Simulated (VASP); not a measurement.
# WS2 (R3m) in VASP: further runs, part 4 of 5

VASP 6.6.1. Earlier steps stand in the parts before.

## Step 41: Equation of state, r2SCAN, 17.21 Å³/atom

Input file INCAR:

```
PREC = Accurate ; ENCUT = 400
EDIFF = 1E-6 ; ISMEAR = 0
SIGMA = 0.5 ; LREAL = False
LASPH = True ; NELM = 100
ALGO = Normal ; ISIF = 2
LWAVE = False ; LCHARG = False
METAGGA = R2SCAN ; LMIXTAU = True
ADDGRID = False
```

Input file KPOINTS:

```
Automatic mesh
0
Gamma
  5 5 5
```

Input file POSCAR:

```
WS2
1.0
    1.5630494145      0.9024270003      6.1010731843
   -1.5630494145      0.9024270003      6.1010731843
    0.0000000000     -1.8048540005      6.1010731843
W S
1 2
Direct
    0.0000000000      0.0000000000      0.0000000000
    0.5810000000      0.5810000000      0.5810000000
    0.7503000000      0.7503000000      0.7503000000
```

The run is started by

```sh
$ cat potpaw_PBE.64/W_sv/POTCAR potpaw_PBE.64/S/POTCAR > POTCAR
$ mpirun -np 1 vasp_std > vasp.out
```

It took 2 min on 1 thread of Intel Xeon Platinum 8488C (Sapphire Rapids), shared host; peak memory 0.28 GiB.

The run converged, but some of its settings lie outside the range that counts as converged, so its numbers aren't taken as properties of the crystal.

Results:

| Property | Result |
| --- | --- |
| Free energy | -69.9915 eV |
| Pressure | 8.6 GPa |
| Largest force | 0.870 eV/Å |
| Band gap on the k mesh | 1.22 eV, indirect (least direct gap 2.53 eV) |

Caveat: the k mesh is coarse (spacing up to 0.47 Å⁻¹), so the values aren't converged; the PAW data sets were made with another functional, which shifts forces and pressure a little; spin-orbit coupling is left out, which moves the levels of the heavy elements; an odd mesh through Γ misses points on the zone boundary, where band edges often lie.

## Step 42: Equation of state, r2SCAN, 18.28 Å³/atom

INCAR is that of step 41.

KPOINTS is that of step 41.

Input file POSCAR:

```
WS2
1.0
    1.5946346802      0.9206627619      6.2243604045
   -1.5946346802      0.9206627619      6.2243604045
    0.0000000000     -1.8413255237      6.2243604045
W S
1 2
Direct
    0.0000000000      0.0000000000      0.0000000000
    0.5810000000      0.5810000000      0.5810000000
    0.7503000000      0.7503000000      0.7503000000
```

Potentials or basis: VASP PAW PBE potentials, release 64 (W_sv, S).

The run is started by

```sh
$ cat potpaw_PBE.64/W_sv/POTCAR potpaw_PBE.64/S/POTCAR > POTCAR
$ mpirun -np 1 vasp_std > vasp.out
```

Run time: 2.2 min. Hardware: 1 thread of Intel Xeon Platinum 8488C (Sapphire Rapids), shared host; peak memory 0.28 GiB.

The run converged, but some of its settings lie outside the range that counts as converged, so its numbers aren't taken as properties of the crystal.

Results:

* Free energy: -70.0507 eV
* Pressure: -2.2 GPa
* Largest force: 0.828 eV/Å
* Band gap on the k mesh: 1.26 eV, indirect (least direct gap 2.42 eV)

Caveat: the k mesh is coarse (spacing up to 0.46 Å⁻¹), so the values aren't converged; the PAW data sets were made with another functional, which shifts forces and pressure a little; spin-orbit coupling is left out, which moves the levels of the heavy elements; an odd mesh through Γ misses points on the zone boundary, where band edges often lie.

## Step 43: Equation of state, r2SCAN, 17.21 Å³/atom

Edit INCAR of step 42 so:

```diff
@@ -2,3 +2,3 @@
 EDIFF = 1E-6 ; ISMEAR = 0
-SIGMA = 0.5 ; LREAL = False
+SIGMA = 0.2 ; LREAL = False
 LASPH = True ; NELM = 100
```

KPOINTS is that of step 42.

Input file POSCAR:

```
WS2
1.0
    1.5630494145      0.9024270003      6.1010731843
   -1.5630494145      0.9024270003      6.1010731843
    0.0000000000     -1.8048540005      6.1010731843
W S
1 2
Direct
    0.0000000000      0.0000000000      0.0000000000
    0.5810000000      0.5810000000      0.5810000000
    0.7503000000      0.7503000000      0.7503000000
```

The run is started by

```sh
$ cat potpaw_PBE.64/W_sv/POTCAR potpaw_PBE.64/S/POTCAR > POTCAR
$ mpirun -np 1 vasp_std > vasp.out
```

It took 2.2 min on 1 thread of Intel Xeon Platinum 8488C (Sapphire Rapids), shared host; peak memory 0.28 GiB.

These settings aren't checked as converged: the numbers below hold their error.

What came out:

| Item | Value |
| --- | --- |
| Free energy | -69.9908 eV |
| Pressure | 8.6 GPa |
| Largest force | 0.870 eV/Å |
| Band gap on the k mesh | 1.21 eV, indirect (least direct gap 2.53 eV) |

Caveat: the k mesh is coarse (spacing up to 0.47 Å⁻¹), so the values aren't converged; the PAW data sets were made with another functional, which shifts forces and pressure a little; spin-orbit coupling is left out, which moves the levels of the heavy elements; an odd mesh through Γ misses points on the zone boundary, where band edges often lie.

## Step 44: Equation of state, r2SCAN, 18.28 Å³/atom

INCAR is that of step 43.

KPOINTS is that of step 43.

Input file POSCAR:

```
WS2
1.0
    1.5946346802      0.9206627619      6.2243604045
   -1.5946346802      0.9206627619      6.2243604045
    0.0000000000     -1.8413255237      6.2243604045
W S
1 2
Direct
    0.0000000000      0.0000000000      0.0000000000
    0.5810000000      0.5810000000      0.5810000000
    0.7503000000      0.7503000000      0.7503000000
```

The run is started by

```sh
$ cat potpaw_PBE.64/W_sv/POTCAR potpaw_PBE.64/S/POTCAR > POTCAR
$ mpirun -np 1 vasp_std > vasp.out
```

Run time: 2.5 min. Hardware: 1 thread of Intel Xeon Platinum 8488C (Sapphire Rapids), shared host; peak memory 0.27 GiB.

The run converged, but some of its settings lie outside the range that counts as converged, so its numbers aren't taken as properties of the crystal.

Results:

| Quantity | Value |
| --- | --- |
| Free energy | -70.0500 eV |
| Pressure | -2.2 GPa |
| Largest force | 0.830 eV/Å |
| Band gap on the k mesh | 1.26 eV, indirect (least direct gap 2.42 eV) |

Caveat: the k mesh is coarse (spacing up to 0.46 Å⁻¹), so the values aren't converged; the PAW data sets were made with another functional, which shifts forces and pressure a little; spin-orbit coupling is left out, which moves the levels of the heavy elements; an odd mesh through Γ misses points on the zone boundary, where band edges often lie.

## Step 45: Equation of state, r2SCAN, 17.21 Å³/atom

Edit INCAR of step 44 so:

```diff
@@ -2,3 +2,3 @@
 EDIFF = 1E-6 ; ISMEAR = 0
-SIGMA = 0.2 ; LREAL = False
+SIGMA = 0.1 ; LREAL = False
 LASPH = True ; NELM = 100
```

KPOINTS is that of step 44.

Input file POSCAR:

```
WS2
1.0
    1.5630494145      0.9024270003      6.1010731843
   -1.5630494145      0.9024270003      6.1010731843
    0.0000000000     -1.8048540005      6.1010731843
W S
1 2
Direct
    0.0000000000      0.0000000000      0.0000000000
    0.5810000000      0.5810000000      0.5810000000
    0.7503000000      0.7503000000      0.7503000000
```

Potentials or basis: VASP PAW PBE potentials, release 64 (W_sv, S).

The run is started by

```sh
$ cat potpaw_PBE.64/W_sv/POTCAR potpaw_PBE.64/S/POTCAR > POTCAR
$ mpirun -np 1 vasp_std > vasp.out
```

Wall time 2.4 min (1 thread of Intel Xeon Platinum 8488C (Sapphire Rapids), shared host); peak memory 0.27 GiB.

These settings aren't checked as converged: the numbers below hold their error.

Results:

```yaml
Free_energy: -69.9908 eV
Pressure: 8.6 GPa
Largest_force: 0.870 eV/Å
Band_gap_on_the_k_mesh: 1.21 eV, indirect (least direct gap 2.53 eV)
```

Caveat: the k mesh is coarse (spacing up to 0.47 Å⁻¹), so the values aren't converged; the PAW data sets were made with another functional, which shifts forces and pressure a little; spin-orbit coupling is left out, which moves the levels of the heavy elements; an odd mesh through Γ misses points on the zone boundary, where band edges often lie.

## Step 46: Equation of state, r2SCAN, 18.28 Å³/atom

INCAR is that of step 45.

KPOINTS is that of step 45.

Input file POSCAR:

```
WS2
1.0
    1.5946346802      0.9206627619      6.2243604045
   -1.5946346802      0.9206627619      6.2243604045
    0.0000000000     -1.8413255237      6.2243604045
W S
1 2
Direct
    0.0000000000      0.0000000000      0.0000000000
    0.5810000000      0.5810000000      0.5810000000
    0.7503000000      0.7503000000      0.7503000000
```

The run is started by

```sh
$ cat potpaw_PBE.64/W_sv/POTCAR potpaw_PBE.64/S/POTCAR > POTCAR
$ mpirun -np 1 vasp_std > vasp.out
```

Run time: 2.1 min. Hardware: 1 thread of Intel Xeon Platinum 8488C (Sapphire Rapids), shared host; peak memory 0.27 GiB.

These settings aren't checked as converged: the numbers below hold their error.

Results:

```yaml
Free_energy: -70.0500 eV
Pressure: -2.2 GPa
Largest_force: 0.830 eV/Å
Band_gap_on_the_k_mesh: 1.26 eV, indirect (least direct gap 2.42 eV)
```

Caveat: the k mesh is coarse (spacing up to 0.46 Å⁻¹), so the values aren't converged; the PAW data sets were made with another functional, which shifts forces and pressure a little; spin-orbit coupling is left out, which moves the levels of the heavy elements; an odd mesh through Γ misses points on the zone boundary, where band edges often lie.

## Step 47: Equation of state, r2SCAN, 17.21 Å³/atom

Edit INCAR of step 46 so:

```diff
@@ -2,3 +2,3 @@
 EDIFF = 1E-6 ; ISMEAR = 0
-SIGMA = 0.1 ; LREAL = False
+SIGMA = 0.01 ; LREAL = False
 LASPH = True ; NELM = 100
```

KPOINTS is that of step 46.

Input file POSCAR:

```
WS2
1.0
    1.5630494145      0.9024270003      6.1010731843
   -1.5630494145      0.9024270003      6.1010731843
    0.0000000000     -1.8048540005      6.1010731843
W S
1 2
Direct
    0.0000000000      0.0000000000      0.0000000000
    0.5810000000      0.5810000000      0.5810000000
    0.7503000000      0.7503000000      0.7503000000
```

The run is started by

```sh
$ cat potpaw_PBE.64/W_sv/POTCAR potpaw_PBE.64/S/POTCAR > POTCAR
$ mpirun -np 1 vasp_std > vasp.out
```

Wall time 2.3 min (1 thread of Intel Xeon Platinum 8488C (Sapphire Rapids), shared host); peak memory 0.27 GiB.

These settings aren't checked as converged: the numbers below hold their error.

What came out:

```yaml
Free_energy: -69.9908 eV
Pressure: 8.6 GPa
Largest_force: 0.870 eV/Å
Band_gap_on_the_k_mesh: 1.21 eV, indirect (least direct gap 2.53 eV)
```

Caveat: the k mesh is coarse (spacing up to 0.47 Å⁻¹), so the values aren't converged; the PAW data sets were made with another functional, which shifts forces and pressure a little; spin-orbit coupling is left out, which moves the levels of the heavy elements; an odd mesh through Γ misses points on the zone boundary, where band edges often lie.

## Step 48: Equation of state, r2SCAN, 18.28 Å³/atom

INCAR is that of step 47.

KPOINTS is that of step 47.

Input file POSCAR:

```
WS2
1.0
    1.5946346802      0.9206627619      6.2243604045
   -1.5946346802      0.9206627619      6.2243604045
    0.0000000000     -1.8413255237      6.2243604045
W S
1 2
Direct
    0.0000000000      0.0000000000      0.0000000000
    0.5810000000      0.5810000000      0.5810000000
    0.7503000000      0.7503000000      0.7503000000
```

Potentials or basis: VASP PAW PBE potentials, release 64 (W_sv, S).

The run is started by

```sh
$ cat potpaw_PBE.64/W_sv/POTCAR potpaw_PBE.64/S/POTCAR > POTCAR
$ mpirun -np 1 vasp_std > vasp.out
```

It took 2.4 min on 1 thread of Intel Xeon Platinum 8488C (Sapphire Rapids), shared host; peak memory 0.27 GiB.

The run converged, but some of its settings lie outside the range that counts as converged, so its numbers aren't taken as properties of the crystal.

Results:

* Free energy: -70.0500 eV
* Pressure: -2.2 GPa
* Largest force: 0.830 eV/Å
* Band gap on the k mesh: 1.26 eV, indirect (least direct gap 2.42 eV)

Caveat: the k mesh is coarse (spacing up to 0.46 Å⁻¹), so the values aren't converged; the PAW data sets were made with another functional, which shifts forces and pressure a little; spin-orbit coupling is left out, which moves the levels of the heavy elements; an odd mesh through Γ misses points on the zone boundary, where band edges often lie.

## Step 49: Equation of state, r2SCAN, 17.21 Å³/atom

Input file INCAR:

```
PREC = Low ; ENCUT = 400
EDIFF = 1E-6 ; ISMEAR = 0
SIGMA = 0.05 ; LREAL = False
LASPH = True ; NELM = 100
ALGO = Normal ; ISIF = 2
LWAVE = False ; LCHARG = False
METAGGA = R2SCAN ; LMIXTAU = True
ADDGRID = False
```

KPOINTS is that of step 48.

Input file POSCAR:

```
WS2
1.0
    1.5630494145      0.9024270003      6.1010731843
   -1.5630494145      0.9024270003      6.1010731843
    0.0000000000     -1.8048540005      6.1010731843
W S
1 2
Direct
    0.0000000000      0.0000000000      0.0000000000
    0.5810000000      0.5810000000      0.5810000000
    0.7503000000      0.7503000000      0.7503000000
```

The run is started by

```sh
$ cat potpaw_PBE.64/W_sv/POTCAR potpaw_PBE.64/S/POTCAR > POTCAR
$ mpirun -np 1 vasp_std > vasp.out
```

It took 41 s on 1 thread of Intel Xeon Platinum 8488C (Sapphire Rapids), shared host; peak memory 0.12 GiB.

These settings aren't checked as converged: the numbers below hold their error.

What came out:

- Free energy: -69.9929 eV
- Pressure: 8.6 GPa
- Largest force: 0.877 eV/Å
- Band gap on the k mesh: 1.22 eV, indirect (least direct gap 2.54 eV)

Caveat: the k mesh is coarse (spacing up to 0.47 Å⁻¹), so the values aren't converged; the PAW data sets were made with another functional, which shifts forces and pressure a little; spin-orbit coupling is left out, which moves the levels of the heavy elements; an odd mesh through Γ misses points on the zone boundary, where band edges often lie.

## Step 50: Equation of state, r2SCAN, 18.28 Å³/atom

INCAR is that of step 49.

KPOINTS is that of step 49.

Input file POSCAR:

```
WS2
1.0
    1.5946346802      0.9206627619      6.2243604045
   -1.5946346802      0.9206627619      6.2243604045
    0.0000000000     -1.8413255237      6.2243604045
W S
1 2
Direct
    0.0000000000      0.0000000000      0.0000000000
    0.5810000000      0.5810000000      0.5810000000
    0.7503000000      0.7503000000      0.7503000000
```

The run is started by

```sh
$ cat potpaw_PBE.64/W_sv/POTCAR potpaw_PBE.64/S/POTCAR > POTCAR
$ mpirun -np 1 vasp_std > vasp.out
```

Run time: 40 s. Hardware: 1 thread of Intel Xeon Platinum 8488C (Sapphire Rapids), shared host; peak memory 0.13 GiB.

These settings aren't checked as converged: the numbers below hold their error.

What came out:

| Property | Result |
| --- | --- |
| Free energy | -70.0524 eV |
| Pressure | -2.2 GPa |
| Largest force | 0.833 eV/Å |
| Band gap on the k mesh | 1.26 eV, indirect (least direct gap 2.42 eV) |

Caveat: the k mesh is coarse (spacing up to 0.46 Å⁻¹), so the values aren't converged; the PAW data sets were made with another functional, which shifts forces and pressure a little; spin-orbit coupling is left out, which moves the levels of the heavy elements; an odd mesh through Γ misses points on the zone boundary, where band edges often lie.

## Step 51: Equation of state, r2SCAN, 17.21 Å³/atom

Edit INCAR of step 50 so:

```diff
@@ -1,2 +1,2 @@
-PREC = Low ; ENCUT = 400
+PREC = Normal ; ENCUT = 400
 EDIFF = 1E-6 ; ISMEAR = 0
```

KPOINTS is that of step 50.

Input file POSCAR:

```
WS2
1.0
    1.5630494145      0.9024270003      6.1010731843
   -1.5630494145      0.9024270003      6.1010731843
    0.0000000000     -1.8048540005      6.1010731843
W S
1 2
Direct
    0.0000000000      0.0000000000      0.0000000000
    0.5810000000      0.5810000000      0.5810000000
    0.7503000000      0.7503000000      0.7503000000
```

Potentials or basis: VASP PAW PBE potentials, release 64 (W_sv, S).

The run is started by

```sh
$ cat potpaw_PBE.64/W_sv/POTCAR potpaw_PBE.64/S/POTCAR > POTCAR
$ mpirun -np 1 vasp_std > vasp.out
```

Wall time 43 s (1 thread of Intel Xeon Platinum 8488C (Sapphire Rapids), shared host); peak memory 0.19 GiB.

The run converged, but some of its settings lie outside the range that counts as converged, so its numbers aren't taken as properties of the crystal.

What came out:

```
Free energy            : -69.9908 eV
Pressure               : 8.6 GPa
Largest force          : 0.871 eV/Å
Band gap on the k mesh : 1.21 eV, indirect (least direct gap 2.53 eV)
```

Caveat: the k mesh is coarse (spacing up to 0.47 Å⁻¹), so the values aren't converged; the PAW data sets were made with another functional, which shifts forces and pressure a little; spin-orbit coupling is left out, which moves the levels of the heavy elements; an odd mesh through Γ misses points on the zone boundary, where band edges often lie.

## Step 52: Equation of state, r2SCAN, 18.28 Å³/atom

INCAR is that of step 51.

KPOINTS is that of step 51.

Input file POSCAR:

```
WS2
1.0
    1.5946346802      0.9206627619      6.2243604045
   -1.5946346802      0.9206627619      6.2243604045
    0.0000000000     -1.8413255237      6.2243604045
W S
1 2
Direct
    0.0000000000      0.0000000000      0.0000000000
    0.5810000000      0.5810000000      0.5810000000
    0.7503000000      0.7503000000      0.7503000000
```

The run is started by

```sh
$ cat potpaw_PBE.64/W_sv/POTCAR potpaw_PBE.64/S/POTCAR > POTCAR
$ mpirun -np 1 vasp_std > vasp.out
```

Wall time 68 s (1 thread of Intel Xeon Platinum 8488C (Sapphire Rapids), shared host); peak memory 0.18 GiB.

These settings aren't checked as converged: the numbers below hold their error.

What came out:

```
Free energy            : -70.0500 eV
Pressure               : -2.2 GPa
Largest force          : 0.830 eV/Å
Band gap on the k mesh : 1.26 eV, indirect (least direct gap 2.42 eV)
```

Caveat: the k mesh is coarse (spacing up to 0.46 Å⁻¹), so the values aren't converged; the PAW data sets were made with another functional, which shifts forces and pressure a little; spin-orbit coupling is left out, which moves the levels of the heavy elements; an odd mesh through Γ misses points on the zone boundary, where band edges often lie.

## Step 53: Equation of state, r2SCAN, 17.21 Å³/atom

Input file INCAR:

```
PREC = Accurate ; ENCUT = 400
EDIFF = 1E-6 ; ISMEAR = 0
SIGMA = 0.05 ; LREAL = Auto
LASPH = True ; NELM = 100
ALGO = Normal ; ISIF = 2
LWAVE = False ; LCHARG = False
METAGGA = R2SCAN ; LMIXTAU = True
ADDGRID = False
```

KPOINTS is that of step 52.

Input file POSCAR:

```
WS2
1.0
    1.5630494145      0.9024270003      6.1010731843
   -1.5630494145      0.9024270003      6.1010731843
    0.0000000000     -1.8048540005      6.1010731843
W S
1 2
Direct
    0.0000000000      0.0000000000      0.0000000000
    0.5810000000      0.5810000000      0.5810000000
    0.7503000000      0.7503000000      0.7503000000
```

The run is started by

```sh
$ cat potpaw_PBE.64/W_sv/POTCAR potpaw_PBE.64/S/POTCAR > POTCAR
$ mpirun -np 1 vasp_std > vasp.out
```

Run time: 3.1 min. Hardware: 1 thread of Intel Xeon Platinum 8488C (Sapphire Rapids), shared host; peak memory 0.26 GiB.

These settings aren't checked as converged: the numbers below hold their error.

Results:

```
Free energy            : -69.9921 eV
Pressure               : 8.6 GPa
Largest force          : 0.870 eV/Å
Band gap on the k mesh : 1.21 eV, indirect (least direct gap 2.53 eV)
```

Caveat: the k mesh is coarse (spacing up to 0.47 Å⁻¹), so the values aren't converged; the PAW data sets were made with another functional, which shifts forces and pressure a little; spin-orbit coupling is left out, which moves the levels of the heavy elements; an odd mesh through Γ misses points on the zone boundary, where band edges often lie.

## Step 54: Equation of state, r2SCAN, 18.28 Å³/atom

INCAR is that of step 53.

KPOINTS is that of step 53.

Input file POSCAR:

```
WS2
1.0
    1.5946346802      0.9206627619      6.2243604045
   -1.5946346802      0.9206627619      6.2243604045
    0.0000000000     -1.8413255237      6.2243604045
W S
1 2
Direct
    0.0000000000      0.0000000000      0.0000000000
    0.5810000000      0.5810000000      0.5810000000
    0.7503000000      0.7503000000      0.7503000000
```

Potentials or basis: VASP PAW PBE potentials, release 64 (W_sv, S).

The run is started by

```sh
$ cat potpaw_PBE.64/W_sv/POTCAR potpaw_PBE.64/S/POTCAR > POTCAR
$ mpirun -np 1 vasp_std > vasp.out
```

Run time: 3.8 min. Hardware: 1 thread of Intel Xeon Platinum 8488C (Sapphire Rapids), shared host; peak memory 0.26 GiB.

The run converged, but some of its settings lie outside the range that counts as converged, so its numbers aren't taken as properties of the crystal.

Results:

```yaml
Free_energy: -70.0514 eV
Pressure: -2.2 GPa
Largest_force: 0.830 eV/Å
Band_gap_on_the_k_mesh: 1.26 eV, indirect (least direct gap 2.42 eV)
```

Caveat: the k mesh is coarse (spacing up to 0.46 Å⁻¹), so the values aren't converged; the PAW data sets were made with another functional, which shifts forces and pressure a little; spin-orbit coupling is left out, which moves the levels of the heavy elements; an odd mesh through Γ misses points on the zone boundary, where band edges often lie.

## Step 55: Equation of state, r2SCAN, 17.21 Å³/atom

Input file INCAR:

```
PREC = Accurate ; ENCUT = 400
EDIFF = 0.01 ; ISMEAR = 0
SIGMA = 0.05 ; LREAL = False
LASPH = True ; NELM = 100
ALGO = Normal ; ISIF = 2
LWAVE = False ; LCHARG = False
METAGGA = R2SCAN ; LMIXTAU = True
ADDGRID = False
```

KPOINTS is that of step 54.

Input file POSCAR:

```
WS2
1.0
    1.5630494145      0.9024270003      6.1010731843
   -1.5630494145      0.9024270003      6.1010731843
    0.0000000000     -1.8048540005      6.1010731843
W S
1 2
Direct
    0.0000000000      0.0000000000      0.0000000000
    0.5810000000      0.5810000000      0.5810000000
    0.7503000000      0.7503000000      0.7503000000
```

The run is started by

```sh
$ cat potpaw_PBE.64/W_sv/POTCAR potpaw_PBE.64/S/POTCAR > POTCAR
$ mpirun -np 1 vasp_std > vasp.out
```

Wall time 92 s (1 thread of Intel Xeon Platinum 8488C (Sapphire Rapids), shared host); peak memory 0.27 GiB.

These settings aren't checked as converged: the numbers below hold their error.

What came out:

```yaml
Free_energy: -69.9853 eV
Pressure: 9.1 GPa
Largest_force: 0.863 eV/Å
Band_gap_on_the_k_mesh: 1.21 eV, indirect (least direct gap 2.52 eV)
```

Caveat: the k mesh is coarse (spacing up to 0.47 Å⁻¹), so the values aren't converged; the PAW data sets were made with another functional, which shifts forces and pressure a little; spin-orbit coupling is left out, which moves the levels of the heavy elements; an odd mesh through Γ misses points on the zone boundary, where band edges often lie.

(Continued in part 5 of 5.)
